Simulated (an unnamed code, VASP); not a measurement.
**InP: VASP beside the unnamed code**

Aim: how closely do two programs agree when they are given the same cell, functional and k mesh? The structure shown is the end of the unnamed-code relaxation below.

Program: the unnamed code. Level of theory: plane waves, with VASP 6.6.1 beside it; r2SCAN. Results are calculated unless marked as measured.

**1. The structure**

Symmetry: Imm2, No. 44, orthorhombic system. Conventional cell: a = 4.135 Å, b = 4.178 Å, c = 5.939 Å, α = 90.00°, β = 90.00°, γ = 90.00°. Nearest to P lie 4 In at 2.55 to 2.56 Å. In has 4 P at 2.55 to 2.56 Å nearest. Farther neighbours are not listed.

**2. The unnamed code: relaxation, r2SCAN**

The unnamed code runs on its PAW soft_1 files.

This run makes the geometry at which the two programs are then compared.

Contents of input.yaml:

```yaml
crystal:
  lattice:
    - [-0.0147683514, 2.9389019301, 2.9536702815]
    - [2.9389019301, -0.0147683514, 2.9536702815]
    - [2.9241335787, 2.9241335787, 0.0]
  atoms:
    - { symbol: P, position: [0.75, 0.75, 0.75] }
    - { symbol: In, position: [0.0, 0.0, 0.0] }
  conventional_axes: [[0, 0, 1], [1, -1, 0], [1, 1, -1]]
kpoints:
  mp_grid: { grid: [12, 12, 12] }
hamiltonian:
  xc: r2scan
  pseudopotentials: { kind: paw, paw: { folder: soft_1 } }
scf:
  occupations: { method: gaussian, width: 0.02 }
output:
  forces: true
  stress: true
  eigenvalues: true
relax:
  adjacent_minimum: "off"
  f_tol: 0.001
  max_steps: 60
  cell: { stress_tol: 0.01, fix: [a, angles] }
```

Started as:

```bash
$ dft run input.yaml --threads 4 --pin off --max-ram 10240MiB --backend cpu --events-out ev --progress --plain --runs-dir out
```

Numbers of over 12 decimals in the logs are rounded to 6 here.

The program printed:

```text
Engine: dft, aarch64-unknown-linux-gnu
Pseudopotentials: kind: paw
Pseudopotential: P, paw, valence charge 5, recommended cutoff 500 eV (meta_gga), soft_1/P.paw
Pseudopotential: In, paw, valence charge 13, recommended cutoff 500 eV (meta_gga), soft_1/In.paw
Functional definition: r2SCAN
  parameter k0 = 0.174
  parameter k1 = 0.065
  parameter a1 = 4.9479
  exchange = r2scan_x(k0 = k0, k1 = k1, a1 = a1)
  correlation = r2scan_c
Crystal: 2 atoms, lattice volume = 51.021 Å³
Basis set: ecut = 500 eV, 1275 PW (Γ), exchange–correlation on 128×128×128 points (64 copies of the dense FFT grid, shifted against one another)
Bands: 13, of which v1, the nominal top of the filled ones, is band 9 counted from 1 (8 counted from 0)
Symmetry: 4 space group operations
Space group: Imm2 (ITA 44), of the structure as read, at distance tolerance 3.7e-5 Å
k-points: 280 of 1728 (time reversal used)
Non-local potential: P, projectors of the file, l = 0: 2, l = 1: 2, l = 2: 1
Non-local potential: In, projectors of the file, l = 0: 2, l = 1: 2, l = 2: 2, l = 3: 1
PAW form: soft (Blöchl's): semilocal exchange-correlation on the pseudo side does not see the compensation charge
PAW frozen core: P, regenerated for the run's functional (the file was generated under x = pbe(κ = 0.804, μ = 0.219515), c = pbe(β = 0.066725))
PAW frozen core: In, regenerated for the run's functional (the file was generated under x = pbe(κ = 0.804, μ = 0.219515), c = pbe(β = 0.066725))
PAW one-centre angular grid: P, 302 points (default); XC on 160 Gauss nodes
PAW one-centre angular grid: In, 590 points (default); XC on 160 Gauss nodes
Initial density: superposition of atomic densities (chi_scale 0.1, normalization cell, long waves kept (reshape's long-wave potential 0.00 eV rms))
Initial wavefunctions: pseudopotential atomic-orbital guess
Functional: x = r2scan, c = r2scan; τ floored in thin density (d = 2e-4 eV/Å³)
SCF iter   1: F=—  HF=-6371.883598 eV  |F-HF|=—  |Δ(HF+E_count)|=         —  Δρ=3.54e-2  dr2=8.00e-1  dr2_τ=2.31e-2  ethr=3.10e-3  ⟨swp⟩=6.6  Hψ=25899  notcnv=0
preconditioner: auto → none  [insulator: Δε(μ)=1.174 eV  Ē_g=15.271 eV  σ=0.020 eV  W_gap=1.00  n_scr=14 (ndim 8)  ℏωp=22.1 eV  f_vac=0.000  D(μ)=0.00/eV (n_scr^D=0)  ε∞_Penn≈3.1]
SCF iter   2: F=—  HF=-6371.783462 eV  |F-HF|=—  |Δ(HF+E_count)|=   1.00e-1  Δρ=1.65e-2  dr2=8.55e-2  dr2_τ=1.95e-3  ethr=3.10e-3  ⟨swp⟩=3.0  Hψ=8151  notcnv=0
SCF iter   3: F=—  HF=-6371.798439 eV  |F-HF|=—  |Δ(HF+E_count)|=   1.50e-2  Δρ=5.90e-3  dr2=1.35e-2  dr2_τ=5.26e-4  ethr=4.75e-4  ⟨swp⟩=2.8  Hψ=6170  notcnv=0
SCF iter   4: F=—  HF=-6371.799726 eV  |F-HF|=—  |Δ(HF+E_count)|=   1.29e-3  Δρ=8.82e-4  dr2=3.28e-4  dr2_τ=1.10e-5  ethr=7.49e-5  ⟨swp⟩=3.3  Hψ=7376  notcnv=0
SCF iter   5: F=—  HF=-6371.799635 eV  |F-HF|=—  |Δ(HF+E_count)|=   9.14e-5  Δρ=1.72e-4  dr2=5.90e-6  dr2_τ=4.00e-7  ethr=1.82e-6  ⟨swp⟩=2.0  Hψ=6291  notcnv=0
SCF iter   6: F=—  HF=-6371.799637 eV  |F-HF|=—  |Δ(HF+E_count)|=   2.22e-6  Δρ=2.44e-5  dr2=4.04e-7  dr2_τ=6.07e-9  ethr=3.28e-8  ⟨swp⟩=3.0  Hψ=6829  notcnv=0
SCF iter   7: F=-6371.799637 eV  HF=-6371.799637 eV  |F-HF|=2.18e-9  |Δ(HF+E_count)|=   6.46e-8  Δρ=4.29e-6  dr2=1.08e-8  dr2_τ=1.94e-10  ethr=5.56e-10  ⟨swp⟩=7.0  Hψ=19395  notcnv=0
SCF 1 converged in 7 iterations: F = -6371.799637 eV  dr2 = 1.08e-8
  greatest PAW one-centre occupation: 0.981 electrons in one spin orbital (limit 2), on the In atom at site 1 (counted from 0), in its partial waves of l = 2
relax step   1: F+E_penalty+E_count = -6371.79963740 eV  Δ(F+E_penalty+E_count) = +0.000e0 eV  max|allowed force component| = 8.147e-2 eV/Å  Δτ_max = 0.0000 Å  P = +0.720 GPa  Ω = 51.021 Å³  fix = [a, alpha, beta, gamma]  reactions: a +1.517 GPa  (7 SCF iters, dr2 threshold 1.00e-7 eV, accepted)
[...]
relax step   2: F+E_penalty+E_count = -6371.80049137 eV  Δ(F+E_penalty+E_count) = -8.540e-4 eV  max|allowed force component| = 5.872e-3 eV/Å  Δτ_max = 0.0059 Å  P = +0.240 GPa  Ω = 51.361 Å³  energy of the carried Pulay correction = -1.801e-5 eV  fix = [a, alpha, beta, gamma]  reactions: a +0.897 GPa  (5 SCF iters, dr2 threshold 2.00e-7 eV, accepted)
[...]
relax step   3: F+E_penalty+E_count = -6371.80052269 eV  Δ(F+E_penalty+E_count) = -3.132e-5 eV  max|allowed force component| = 1.327e-4 eV/Å  Δτ_max = 0.0009 Å  P = +0.314 GPa  Ω = 51.307 Å³  energy of the carried Pulay correction = -1.514e-5 eV  fix = [a, alpha, beta, gamma]  reactions: a +0.946 GPa  (4 SCF iters, dr2 threshold 3.83e-8 eV, accepted)
[...]
relax step   4: F+E_penalty+E_count = -6371.80053836 eV  Δ(F+E_penalty+E_count) = -1.567e-5 eV  max|allowed force component| = 9.254e-5 eV/Å  Δτ_max = 0.0000 Å  P = +0.315 GPa  Ω = 51.307 Å³  fix = [a, alpha, beta, gamma]  reactions: a +0.946 GPa  stress off target by 4.35e-3 GPa on what of the cell is left free  SCF on the basis re-selected at this cell (its energy is not comparable with the rows above)  (7 SCF iters)
basis re-selected at this cell: Δ(F+E_penalty+E_count) = -1.567e-5 eV, ΔP = +0.000 GPa vs the last step (what re-selecting the basis moved, of the pressure what is left beyond the Pulay correction that the steps carried, after the strain that the cell walked since its last selection, with what the two solves' SCF thresholds leave and, on support functions, any second-order correction that the steps lacked; it is no m [...]
SCF converged after 7 iterations
Free energy (F): -6371.800538 eV
Harris-Foulkes:  -6371.800538 eV  (|F-HF|=0.00e0)
Internal energy: -6371.800538 eV  (E = F + TS)
E sigma→0 (E₀):  -6371.800538 eV
Fermi energy:    7.158658 eV
--- Per-component energies (eV) ---
  E_band       = -64.484279
  E_kinetic    = 286.933437
  E_local      = -1343.697880  (includes V_loc(G=0)·N_el)
  E_nonlocal   = 359.194008
  E_hartree    = 539.791650
  E_xc         = -199.213977
  E_vxc        = -159.274816  (∫ρ·V_xc dr)
  E_paw        = -4802.728126  (= ΣΔE_a)
  E_vpaw       = -296.580859  (= ΣTr[D̂ρ^β])
  E_aug_tail   = -0.000080  (compensation charges beyond the density's cutoff)
  E_vtau       = 9.358614  (kinetic-family band-sum trace: ∫τ·v_τ [+ j·A + Jᵃ·Aᵃ] dr)
  E_ewald      = -1212.954278
  E_core_change = 0.874707  (= ΣΔE_core)
  E_smearing   = -0.000000  (= −TS)
  E_closure    = -0.000000  (closes the sum)
  Σ components = -6371.800538   (vs F -6371.800538, Δ=0.00e0)
--- Forces (eV/Å), atoms counted from 1 ---
  atom   1  P     -0.00000000    -0.00000000     0.00009195
  atom   2  In     0.00000000    -0.00000000    -0.00009312
  max |Σ_I F_I| component: 1.17e-6 eV/Å
--- Stress (GPa, compression-positive) ---
        0.470819       0.475171      -0.000000
        0.475171       0.470819      -0.000000
       -0.000000      -0.000000       0.002257
  P = ⅓ Tr σ = 0.3146 GPa (3.146 kbar)
--- Band table (eV; the first three rows and the last of 280) ---
  k-point 0: bands = [... 5 lower, -5.2560, 6.5746, 6.5920, 6.6613, 7.6560, 10.9737, 11.0502, 11.0871]
  k-point 1: bands = [... 5 lower, -5.1735, 5.7736, 6.5051, 6.5147, 8.2566, 11.0965, 11.1131, 11.2012]
  k-point 2: bands = [... 5 lower, -4.9334, 4.4803, 6.2903, 6.2913, 8.6954, 11.4232, 11.4365, 11.5450]
  k-point 279: bands = [... 5 lower, -2.8878, 0.7752, 4.2501, 4.3592, 8.6718, 9.2243, 16.2896, 16.7578]
--- Relaxed structure (3 steps of the walk, 3 accepted, 1 SCFs on fresh bases) ---
  F+E_penalty+E_count = -6371.80053836 eV   max|allowed force component| = 9.254e-5 eV/Å   (the final SCF, on the basis selected at the relaxed cell)
  cell:  # Å, volume = 51.3068 Å³
    - [-0.015082, 2.939215, 2.969571]
    - [2.939215, -0.015082, 2.969571]
    - [2.9241335787, 2.9241335787, 1.1834180782274973e-18]
  atoms:
    - { symbol: P, position: [0.749148, 0.749148, 0.750852] }
    - { symbol: In, position: [0.000852442, 0.000852442, -0.000852442] }
```

Elapsed: 86 s, on 4 threads of Arm Neoverse N1, shared host; peak memory 0.74 GiB.

Reading the cycles: dr2 is the Hartree energy of the density residual (eV), the measure of convergence; HF is the Harris–Foulkes estimate of the energy, which meets the free energy F at convergence.

**3. VASP: single point, r2SCAN, pair 1**

The same cell, functional, mesh and smearing now go to VASP, with its own data sets.

Lines of VASP's logs that name or quote its potential files are left out.

Contents of INCAR:

```
SYSTEM = InP
PREC = Accurate
ENCUT = 550
EDIFF = 1E-06
NELM = 120
ISMEAR = 0
SIGMA = 0.02
LREAL = .FALSE.
ALGO = Normal
METAGGA = R2SCAN
LASPH = .TRUE.
NBANDS = 15
LORBIT = 11
LWAVE = .FALSE.
LCHARG = .FALSE.
ISIF = 2
GGA_COMPAT = .FALSE.
EFERMI = MIDGAP
LMIXTAU = .TRUE.
KPAR = 2
```

Contents of POSCAR:

```
InP
1.0
   -0.0150817794      2.9392153581      2.9695712945
    2.9392153581     -0.0150817794      2.9695712945
    2.9241335787      2.9241335787      0.0000000000
P In
1 1
Direct
    0.7491475576      0.7491475576      0.7508524424
    0.0008524424      0.0008524424      0.9991475576
```

Contents of KPOINTS:

```
Automatic mesh
0
Gamma
12 12 12
0 0 0
```

Potentials, in the order of the species: P and In_d (PBE family, release 64).

Started as:

```bash
$ mpirun -np 2 vasp_std
```

The program printed:

```text
[banner, memory and clock lines left out]
running    2 mpi-ranks, on    1 nodes
 distrk:  each k-point on    1 cores,    2 groups
 distr:  one band on    1 cores,    1 groups

 POSCAR found type information on POSCAR P In
 POSCAR found :  2 types and       2 ions
|                                                                             |
|               ----> ADVICE to this user running VASP <----                  |
|                                                                             |
|     You enforced a specific xc type in the INCAR file but a different       |
|     [... a line on the potential file left out ...]
|     I HOPE YOU KNOW WHAT YOU ARE DOING!                                     |
|                                                                             |

 LDA part: xc-table for (None), standard interpolation
 POSCAR, INCAR and KPOINTS ok, starting setup
 FFT: planning ... GRIDC
 FFT: planning ... GRID_SOFT
 FFT: planning ... GRID
 WAVECAR not read
 entering main loop
       N       E                     dE             d eps       ncg     rms          rms(c)
DAV:   1     0.910928207534E+02    0.91093E+02   -0.88804E+03  8428   0.141E+03
DAV:   2    -0.277306436981E+02   -0.11882E+03   -0.11396E+03  9191   0.323E+02
DAV:   3    -0.356743033306E+02   -0.79437E+01   -0.79020E+01 10822   0.835E+01
DAV:   4    -0.358939865668E+02   -0.21968E+00   -0.21959E+00 10872   0.148E+01
DAV:   5    -0.359052908638E+02   -0.11304E-01   -0.11304E-01 12737   0.283E+00    0.730E+00
DAV:   6    -0.322849673457E+02    0.36203E+01   -0.21073E+00 10612   0.336E+01    0.395E+00
DAV:   7    -0.322975005948E+02   -0.12533E-01   -0.65162E-01  9478   0.112E+01    0.235E+00
DAV:   8    -0.322268971615E+02    0.70603E-01   -0.33718E-01  8442   0.710E+00    0.133E+00
DAV:   9    -0.322364477446E+02   -0.95506E-02   -0.26558E-01  8414   0.517E+00    0.554E-01
DAV:  10    -0.321992559607E+02    0.37192E-01   -0.30998E-02  8519   0.175E+00    0.217E-01
DAV:  11    -0.322964923854E+02   -0.97236E-01   -0.64988E-02  8407   0.237E+00    0.181E-01
DAV:  12    -0.322945186522E+02    0.19737E-02   -0.24266E-03 11929   0.569E-01    0.784E-02
DAV:  13    -0.322977373839E+02   -0.32187E-02   -0.17798E-03  8862   0.442E-01    0.637E-02
DAV:  14    -0.322975592755E+02    0.17811E-03   -0.17180E-04 11060   0.162E-01    0.418E-02
DAV:  15    -0.322977925461E+02   -0.23327E-03   -0.17088E-04  8778   0.157E-01    0.145E-02
DAV:  16    -0.322978039515E+02   -0.11405E-04   -0.14965E-05  9940   0.374E-02    0.115E-02
DAV:  17    -0.322978062012E+02   -0.22497E-05   -0.10022E-06  8959   0.106E-02    0.162E-02
DAV:  18    -0.322978086594E+02   -0.24582E-05   -0.41080E-06  8890   0.279E-02    0.444E-03
DAV:  19    -0.322978109094E+02   -0.22500E-05   -0.14853E-06  8064   0.135E-02    0.822E-03
DAV:  20    -0.322978110520E+02   -0.14267E-06   -0.21994E-07  5684   0.569E-03
   1 F= -.32297811E+02 E0= -.32297811E+02  d E =0.000000E+00
```

Hardware: 2 MPI ranks of AMD EPYC 9R45 (Zen 5), shared host.

Parts of OUTCAR (step 3):

```text
ion  position               nearest neighbor table
   1  0.749  0.749  0.751-   2 2.55   2 2.55   2 2.56   2 2.56
   2  0.001  0.001  0.999-   1 2.55   1 2.55   1 2.56   1 2.56

  LATTYP: Found a body centered orthorhombic cell.
 ALAT       =     4.1353493652
 B/A-ratio  =     1.0103153833
 C/A-ratio  =     1.4361888355

 Subroutine GETGRP returns: Found  4 space group operations
 (whereof  4 operations were pure point group operations)

The static configuration has the point symmetry C_2v.

 Found    280 irreducible k-points:

   k-points           NKPTS =    280   k-points in BZ     NKDIM =    280   number of bands    NBANDS=     15

   dimension x,y,z NGX =    32 NGY =   32 NGZ =   32
   dimension x,y,z NGXF=    64 NGYF=   64 NGZF=   64

   ENCUT  =  550.0 eV  40.42 Ry    6.36 a.u.   7.99  7.99  7.91*2*pi/ulx,y,z

   NELECT =      18.0000    total number of electrons

 k-points in reciprocal lattice and weights: Automatic mesh
   0.00000000  0.00000000  0.00000000       0.001
   0.08333333  0.00000000  0.00000000       0.002
   0.16666667  0.00000000  0.00000000       0.002
   0.25000000  0.00000000  0.00000000       0.002
   0.33333333  0.00000000  0.00000000       0.002
   0.41666667  0.00000000  0.00000000       0.002
   0.50000000  0.00000000  0.00000000       0.001
   0.08333333  0.08333333  0.00000000       0.001
   0.16666667  0.08333333  0.00000000       0.002
[...]
0.25000000  0.25000000  0.50000000       0.001
  -0.25000000  0.25000000  0.50000000       0.001

 average (electrostatic) potential at core
       1 -85.9390       2-101.4145

 E-fermi :   5.3556

 k-point     1 :       0.0000    0.0000    0.0000
  band No.  band energies     occupation
    ...
      5      -9.6461      2.00000
      6      -7.0640      2.00000
      7       4.7671      2.00000
      8       4.7844      2.00000
      9       4.8544      2.00000
     10       5.8568      0.00000
     11       9.1820      0.00000
     12       9.2589      0.00000
     13       9.2953      0.00000
     14      13.8269      0.00000
    ...

 k-point     2 :       0.0833    0.0000    0.0000
  band No.  band energies     occupation
    ...
      5      -9.6461      2.00000
      6      -6.9827      2.00000
      7       3.9184      2.00000
      8       4.6852      2.00000
      9       4.7690      2.00000
     10       6.4738      0.00000
     11       9.2345      0.00000
     12       9.3744      0.00000
     13       9.4290      0.00000
     14      14.2083      0.00000
    ...

 k-point     3 :       0.1667    0.0000    0.0000
  band No.  band energies     occupation
    ...
      5      -9.6455      2.00000
      6      -6.7463      2.00000
      7       2.6194      2.00000
      8       4.4686      2.00000
      9       4.5580      2.00000
     10       6.9452      0.00000
     11       9.6168      0.00000
     12       9.6804      0.00000
     13       9.7377      0.00000
     14      13.7954      0.00000
    ...

  Total        0.1083578      0.1083578     -0.0432252      0.1533947      0.0000000      0.0000000
  in kB        3.3837295      3.3837295     -1.3498088      4.7901131      0.0000000      0.0000000
  external PRESSURE =       1.8058834 kB  Pullay stress =       0.0000000 kB

  energy-cutoff  :      550.00
  volume of cell :       51.31
      direct lattice vectors                 reciprocal lattice vectors
    -0.015081779  2.939215358  2.969571295    -0.169244994  0.169244994  0.168374472
     2.939215358 -0.015081779  2.969571295     0.169244994 -0.169244994  0.168374472
     2.924133579  2.924133579  0.000000000     0.170990821  0.170990821 -0.168374472

 POSITION                                       TOTAL-FORCE (eV/Angst)
 -----------------------------------------------------------------------------------
      4.38620      4.38620      4.44929        -0.000000     -0.000000      0.001061
      2.92413      2.92413      0.00506         0.000000      0.000000     -0.001061
 -----------------------------------------------------------------------------------
    total drift:                               -0.000000     -0.000000     -0.000398

  FREE ENERGIE OF THE ION-ELECTRON SYSTEM (eV)
  ---------------------------------------------------
  free  energy   TOTEN  =       -32.2978110520 eV

  energy  without entropy=      -32.2978110520  energy(sigma->0) =      -32.29781105

 total charge
# of ion       s       p       d       tot
------------------------------------------
    1        1.018   1.506   0.000   2.524
    2        0.816   0.784   9.901  11.501
--------------------------------------------------
tot          1.835   2.290   9.901  14.026

[... 3 further parts left out ...]
```

The run ends at a pressure of 0.18 GPa, with forces up to 0.0011 eV/Å.

**4. Side by side**

Known differences besides the potentials themselves: VASP keeps PBE cores, the unnamed code makes them for the functional; the cutoff is 500 eV in the unnamed code and 550 eV in VASP; the unnamed code's pressure holds a Pulay correction, VASP's none. Total energies have different zeros and are not compared.

Compared:

```tsv
quantity	unnamed code	VASP	difference
pressure (GPa)	0.31	0.18	+0.13
gap on the k mesh (eV)	0.995	1.002	-0.008
```

A gap on the mesh is an upper bound, since the band edges may lie between its points.

**5. The unnamed code: relaxation, r2SCAN**

This run makes the geometry at which the two programs are then compared. The cell compared in this pair holds 51.77 Å³, against 51.31 Å³ for the pair before.

The structure compared here is the end of the unnamed-code relaxation.

Changes to input.yaml since step 2:

```diff
@@ -2,5 +2,5 @@
   lattice:
-    - [-0.0147683514, 2.9389019301, 2.9536702815]
-    - [2.9389019301, -0.0147683514, 2.9536702815]
-    - [2.9241335787, 2.9241335787, 0.0]
+    - [0.0147683514, 2.9684386329, 2.9536702815]
+    - [2.9684386329, 0.0147683514, 2.9536702815]
+    - [2.9832069843, 2.9832069843, 0.0]
   atoms:
```

Started as:

```bash
$ dft run input.yaml --threads 4 --pin off --max-ram 10240MiB --backend cpu --events-out ev --progress --plain --runs-dir out
```

The program printed:

```text
[...]
Crystal: 2 atoms, lattice volume = 52.052 Å³
Basis set: ecut = 500 eV, 1363 PW (Γ), exchange–correlation on 128×128×128 points (64 copies of the dense FFT grid, shifted against one another)
Bands: 13, of which v1, the nominal top of the filled ones, is band 9 counted from 1 (8 counted from 0)
Symmetry: 4 space group operations
[...]
--- Relaxed structure (3 steps of the walk, 3 accepted, 1 SCFs on fresh bases) ---
[...]
cell:  # Å, volume = 51.7720 Å³
    - [0.014891, 2.968316, 2.938026]
    - [2.968316, 0.014891, 2.938026]
    - [2.9832069843, 2.9832069843, 1.1878487758972052e-18]
  atoms:
    - { symbol: P, position: [0.750832, 0.750832, 0.749168] }
    - { symbol: In, position: [-0.000832138, -0.000832138, 0.000832138] }
[key lines of the parts left out:]
SCF converged after 6 iterations
Free energy (F): -6371.800615 eV
Fermi energy:    7.009823 eV
P = ⅓ Tr σ = -0.3012 GPa (-3.012 kbar)
```

It took 93 s on 4 threads of Arm Neoverse N1, shared host; peak memory 0.75 GiB.

(Part 1 of 2 ends here.)

[Lines on the potential files, build, host, timing and source positions are cut from VASP's logs without a mark.]

[Logs are printed without paths, hosts, clocks, repeated set-up lines and the standing remarks that a program may print on its own settings, such as how far it seeks lower states.]

[Hosts, paths, dates, database ids (printed as entryN), source tags and the programs' standing remarks are cut or masked in the printed files.]

[VASP runs that did not converge can be left out without a line of their own.]
